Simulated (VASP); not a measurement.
# CaDyAs3 (Pm-3m) in VASP: further runs, part 2 of 2

VASP 6.6.1. Earlier steps stand in the parts before.

**4. Relaxation of cell and atoms, PBE**

The input, INCAR:

```
PREC = Accurate
ENCUT = 500
EDIFF = 1E-7
ISMEAR = 0
SIGMA = 0.1
LREAL = False
LASPH = True
NELM = 200
ALGO = Normal
ISIF = 3
LWAVE = False
LCHARG = False
GGA = PE
IBRION = 2
NSW = 90
EDIFFG = -0.04
GGA_COMPAT = False
NELMIN = 4
LMAXMIX = 6
```

The input, KPOINTS:

```
Automatic mesh
0
Gamma
  4 4 4
```

The input, POSCAR:

```
CaDyAs3
1.0
    4.8484691700      0.0000000000      0.0000000000
    0.0000000000      4.8484691700      0.0000000000
    0.0000000000      0.0000000000      4.8484691700
Ca Dy As
1 1 3
Direct
    0.0000000000      0.0000000000      0.0000000000
    0.5000000000      0.5000000000      0.5000000000
    0.0000000000      0.5000000000      0.5000000000
    0.5000000000      0.0000000000      0.5000000000
    0.5000000000      0.5000000000      0.0000000000
```

Potentials or basis: VASP PAW PBE potentials, release 64 (Ca_sv, Dy_3, As), 4f in core.

On the command line:

```
cat potpaw_PBE.64/Ca_sv/POTCAR potpaw_PBE.64/Dy_3/POTCAR potpaw_PBE.64/As/POTCAR > POTCAR
mpirun -np 1 vasp_std > vasp.out
```

OUTCAR:

```text
PREC = Accurate
   ENCUT = 500
   EDIFF = 1E-7
   ISMEAR = 0
   LREAL = False
   LASPH = True
   NELM = 200
   ISIF = 3
   GGA = PE
   IBRION = 2
   NSW = 90
   EDIFFG = -0.04
   NELMIN = 4

 ion  position               nearest neighbor table
   1  0.000  0.000  0.000-
   2  0.500  0.500  0.500-   3 2.42   4 2.42   5 2.42   5 2.42   4 2.42   3 2.42
   3  0.000  0.500  0.500-   2 2.42   2 2.42
   4  0.500  0.000  0.500-   2 2.42   2 2.42
   5  0.500  0.500  0.000-   2 2.42   2 2.42

  LATTYP: Found a simple cubic cell.
 ALAT       =     4.8484691700

  Lattice vectors:

 A1 = (   4.8484691700,   0.0000000000,   0.0000000000)
 A2 = (   0.0000000000,   4.8484691700,   0.0000000000)
 A3 = (   0.0000000000,   0.0000000000,   4.8484691700)

Analysis of symmetry for initial positions (statically):
=====================================================================
 Subroutine PRICEL returns:
 Original cell was already a primitive cell.

 Routine SETGRP: Setting up the symmetry group for a
 simple cubic supercell.

 Subroutine GETGRP returns: Found 48 space group operations
 (whereof 48 operations were pure point group operations)
 out of a pool of 48 trial point group operations.

The static configuration has the point symmetry O_h .

Analysis of symmetry for dynamics (positions and initial velocities):
=====================================================================
 Subroutine PRICEL returns:
 Original cell was already a primitive cell.

 Routine SETGRP: Setting up the symmetry group for a
 simple cubic supercell.

 Subroutine GETGRP returns: Found 48 space group operations
 (whereof 48 operations were pure point group operations)
 out of a pool of 48 trial point group operations.

The dynamic configuration has the point symmetry O_h .

 Subroutine INISYM returns: Found 48 space group operations
 (whereof 48 operations are pure point group operations),
 and found     1 'primitive' translations

----------------------------------------------------------------------------------------

                                     Primitive cell

  volume of cell :     113.9761

  direct lattice vectors                    reciprocal lattice vectors
     4.848469170  0.000000000  0.000000000     0.206250667  0.000000000  0.000000000
     0.000000000  4.848469170  0.000000000     0.000000000  0.206250667  0.000000000
     0.000000000  0.000000000  4.848469170     0.000000000  0.000000000  0.206250667

  length of vectors
     4.848469170  4.848469170  4.848469170     0.206250667  0.206250667  0.206250667

  position of ions in fractional coordinates (direct lattice)
     0.000000000  0.000000000  0.000000000
     0.500000000  0.500000000  0.500000000
     0.000000000  0.500000000  0.500000000
     0.500000000  0.000000000  0.500000000
     0.500000000  0.500000000  0.000000000

  ion indices of the primitive-cell ions
   primitive index   ion index
                 1           1
                 2           2
                 3           3
                 4           4
                 5           5

----------------------------------------------------------------------------------------

 KPOINTS: Automatic mesh

Automatic generation of k-mesh.
 Grid dimensions read from file:
 generate k-points for:    4    4    4

 Generating k-lattice:

  Cartesian coordinates                     Fractional coordinates (reciprocal lattice)
     0.051562667  0.000000000  0.000000000     0.250000000  0.000000000  0.000000000
     0.000000000  0.051562667  0.000000000     0.000000000  0.250000000  0.000000000
     0.000000000  0.000000000  0.051562667     0.000000000  0.000000000  0.250000000

  Length of vectors
     0.051562667  0.051562667  0.051562667

  Shift w.r.t. Gamma in fractional coordinates (k-lattice)
     0.000000000  0.000000000  0.000000000

 Subroutine IBZKPT returns following result:
 ===========================================

 Found     10 irreducible k-points:

 Following reciprocal coordinates:
            Coordinates               Weight
  0.000000  0.000000  0.000000      1.000000
  0.250000  0.000000  0.000000      6.000000
  0.500000  0.000000  0.000000      3.000000
  0.250000  0.250000  0.000000     12.000000
  0.500000  0.250000  0.000000     12.000000
  0.500000  0.500000  0.000000      3.000000
  0.250000  0.250000  0.250000      8.000000
  0.500000  0.250000  0.250000     12.000000
  0.500000  0.500000  0.250000      6.000000
  0.500000  0.500000  0.500000      1.000000
   k-points           NKPTS =     10   k-points in BZ     NKDIM =     10   number of bands    NBANDS=     21
   number of dos      NEDOS =    301   number of ions     NIONS =      5
   total plane-waves  NPLWV =  46656
   dimension x,y,z NGX =    36 NGY =   36 NGZ =   36
   dimension x,y,z NGXF=    72 NGYF=   72 NGZF=   72
   ions per type =               1   1   3
   NGX,Y,Z   is equivalent  to a cutoff of  12.34, 12.34, 12.34 a.u.
   NGXF,Y,Z  is equivalent  to a cutoff of  24.69, 24.69, 24.69 a.u.
 SYSTEM =  unknown system
   PREC   = accura    normal or accurate (medium, high low for compatibility)
   ISTART =      0    job   : 0-new  1-cont  2-samecut
   ICHARG =      2    charge: 1-file 2-atom 10-const
   ISPIN  =      1    spin polarized calculation?
   LNONCOLLINEAR =      F non collinear calculations
   LSORBIT =      F    spin-orbit coupling
   LASPH  =      T    aspherical Exc in radial PAW
   ENCUT  =  500.0 eV  36.75 Ry    6.06 a.u.   8.84  8.84  8.84*2*pi/ulx,y,z
   NELM   =    200;   NELMIN=  4; NELMDL= -5     # of ELM steps
   EDIFF  = 0.1E-06   stopping-criterion for ELM
   LREAL  =      F    real-space projection
   EDIFFG = -.4E-01   stopping-criterion for IOM
   NSW    =     90    number of steps for IOM
   IBRION =      2    ionic relax: 0-MD 1-quasi-New 2-CG
   NFREE  =      1    steps in history (QN), initial steepest desc. (CG)
   ISIF   =      3    stress and relaxation
   ISYM   =      2    0-nonsym 1-usesym 2-fastsym
   POTIM  = 0.5000    time-step for ionic-motion
   TEBEG  =    0.0;   TEEND  =   0.0 temperature during run
   PSTRESS=    0.0 pullay stress
   NELECT =      34.0000    total number of electrons
   NUPDOWN=      -1.0000    fix difference up-down
   EMIN   =  10.00;   EMAX   =-10.00  energy-range for DOS
   EFERMI =   0.00;   METHOD = LEGACY
   ISMEAR =     0;   SIGMA  =   0.10  broadening in eV -4-tet -1-fermi 0-gaus
   EFERMI_NEDOS =   21; number of points for ismear=-14 and -15
   IALGO  =     38    algorithm
   IMIX   =      4    mixing-type and parameters
     AMIX     =   0.40;   BMIX     =  1.00
     AMIX_MAG =   1.60;   BMIX_MAG =  1.00
  volume/ion in A,a.u.               =      22.80       153.83
  Fermi-wavevector in a.u.,A,eV,Ry     =   1.093864  2.067102 16.279882  1.196538
  Thomas-Fermi vector in A             =   2.230157
   LORBIT       =      0    0 simple, 1 ext, 2 COOP (PROOUT), +10 PAW based schemes
   GGA     = PE    functional components
   LHFCALC =     F    Hartree Fock is set to
   AEXX    =    0.0000 exact exchange contribution
   IVDW    =     0    specifies the selected vdW correction
   LEPSILON=     F    determine dielectric tensor
   LRPA    =     F    only Hartree local field effects (RPA)
 conjugate gradient relaxation of ions
 non-spin polarized calculation
 Gauss-broadening in eV      SIGMA  =   0.10
  energy-cutoff  :      500.00
  volume of cell :      113.98
 maximum number of plane-waves:      2945
 NGX is ok and might be reduce to    36
   NGX = 17   NGY = 17   NGZ = 17

--------------------------------------- Ionic step        1  -------------------------------------------

 number of electron      34.0000004 magnetization

 Free energy of the ion-electron system (eV)
  ---------------------------------------------------
  ext. energy  EPLUGINS =         0.00000000
  ---------------------------------------------------
  free energy    TOTEN  =       -19.30564631 eV

  energy without entropy =      -19.26979069  energy(sigma->0) =      -19.28771850

 E-fermi :   4.7379     XC(G=0):  -9.9362

 val. band max:        4.7110385158   @ k =   0.5000   0.2500   0.0000
 cond. band min:       4.7877180290   @ k =   0.2500   0.2500   0.2500
 fundamental gap:      0.0766795132
 Fermi energy:         4.7378945960

 k-point     1 :       0.0000    0.0000    0.0000
  band No.  band energies     occupation
      1     -37.2345      2.00000
      2     -18.2164      2.00000
      3     -18.2164      2.00000
      4     -18.2164      2.00000
      5     -17.7296      2.00000
      6     -17.7296      2.00000
[... 304 lines left out ...]
  energy  without entropy=      -21.3338288779  energy(sigma->0) =      -21.34715993

--------------------------------------- Ionic step        3  -------------------------------------------

 number of electron      33.9999989 magnetization

 Free energy of the ion-electron system (eV)
  ---------------------------------------------------
  ext. energy  EPLUGINS =         0.00000000
  ---------------------------------------------------
  free energy    TOTEN  =       -21.72204196 eV

  energy without entropy =      -21.70048784  energy(sigma->0) =      -21.71126490

 E-fermi :   2.3982     XC(G=0):  -8.6789

 val. band max:        2.3048617483   @ k =   0.5000   0.2500   0.0000
 cond. band min:       2.4812027247   @ k =   0.2500   0.2500   0.2500
 fundamental gap:      0.1763409764
 Fermi energy:         2.3981768669

 k-point     1 :       0.0000    0.0000    0.0000
  band No.  band energies     occupation
      1     -40.3834      2.00000
      2     -21.3143      2.00000
      3     -21.3143      2.00000
      4     -21.3143      2.00000
      5     -19.8453      2.00000
      6     -19.8453      2.00000
[... 261 lines left out ...]
  FREE ENERGIE OF THE ION-ELECTRON SYSTEM (eV)
  ---------------------------------------------------
  free  energy   TOTEN  =       -21.7220419595 eV

  energy  without entropy=      -21.7004878377  energy(sigma->0) =      -21.71126490

 reached required accuracy - stopping structural energy minimisation
```

Run time: 41 s. Hardware: 1 thread of Intel Xeon 6975P-C (Granite Rapids), shared host; peak memory 0.23 GiB.

Results:

| Item | Value |
| --- | --- |
| Free energy | -21.7220 eV |
| Relaxed volume | 31.04 Å³/atom |
| Relaxed cell | a = 5.374 Å, b = 5.374 Å, c = 5.374 Å, α = 90.00°, β = 90.00°, γ = 90.00° |
| Space group after relaxing (to 0.1 Å) | Pm-3m (No. 221) |
| Energy gained by relaxing | 483.3 meV/atom |
| Ionic steps | 3 |
| Pressure after relaxing | 0.2 GPa |
| Band gap on the k mesh | zero (bands 17 and 18 overlap by 1.46 eV) |

Step by step:
```
step  energy change (eV)  largest force (eV/Å)  pressure (GPa)  volume (Å³)
   1              0.0000                0.0000           23.66       113.98
   2             -2.0548                0.0000           -4.47       179.02
   3             -2.4164                0.0000            0.19       155.20
```

Final structure:
```
Ca Dy As
1.0
     5.37396    0.00000    0.00000
     0.00000    5.37396    0.00000
     0.00000    0.00000    5.37396
Ca Dy As
1 1 3
Direct
  0.00000 0.00000 0.00000
  0.50000 0.50000 0.50000
  0.00000 0.50000 0.50000
  0.50000 0.00000 0.50000
  0.50000 0.50000 0.00000
```

Levels at points of the mesh, in eV from the Fermi level:
```csv
k point,band 15,band 16,band 17,band 18,band 19,band 20
"(0.00, 0.00, 0.00)",-0.22,-0.22,0.96,0.96,0.96,0.99
"(0.50, 0.00, 0.00)",-1.67,-1.67,-1.11,0.62,0.62,1.98
"(0.50, 0.50, 0.00)",-1.73,-1.31,-1.31,-0.49,0.98,2.29
"(0.50, 0.50, 0.50)",-2.01,-2.01,0.98,1.21,1.21,1.21
```

Caveat: the volume moved by over 15 % at a fixed basis, so the end points are rough; spin-orbit coupling is left out, which moves the levels of the heavy elements; the 4f electrons are frozen in the core, so they carry no moment and show no levels. Spin polarisation is off, so any magnetic state and its effect on volume and gap are missing.

**5. The runs side by side**

| task | cell | gap on the mesh (eV) | pressure (GPa) |
| --- | --- | --- | --- |
| single point | a = 4.848 Å, 5 atoms | none | 23.7 |
| single point | a = 5.374 Å, 5 atoms | none | 0.2 |
| relaxation of cell and atoms | relaxed from a = 4.848 Å, 5 atoms | none | 0.2 |

Alike in all rows: level PBE; potentials or basis VASP PAW PBE potentials, release 64 (Ca_sv, Dy_3, As), 4f in core; no spin polarisation; k mesh 4 × 4 × 4; cutoff (eV) 500; smearing gaussian 0.1 eV.

Caveats: spin-orbit coupling is left out, which moves the levels of the heavy elements; the 4f electrons are frozen in the core, so they carry no moment and show no levels; the cell stands under pressure (at least some runs); the volume moved by over 15 % at a fixed basis, so the end points are rough (at least some runs).

Total energies depend on the potentials used, so only differences within one code and one set of settings carry meaning.

The gap in the log of VASP goes by the Fermi energy; the results here count the filled bands.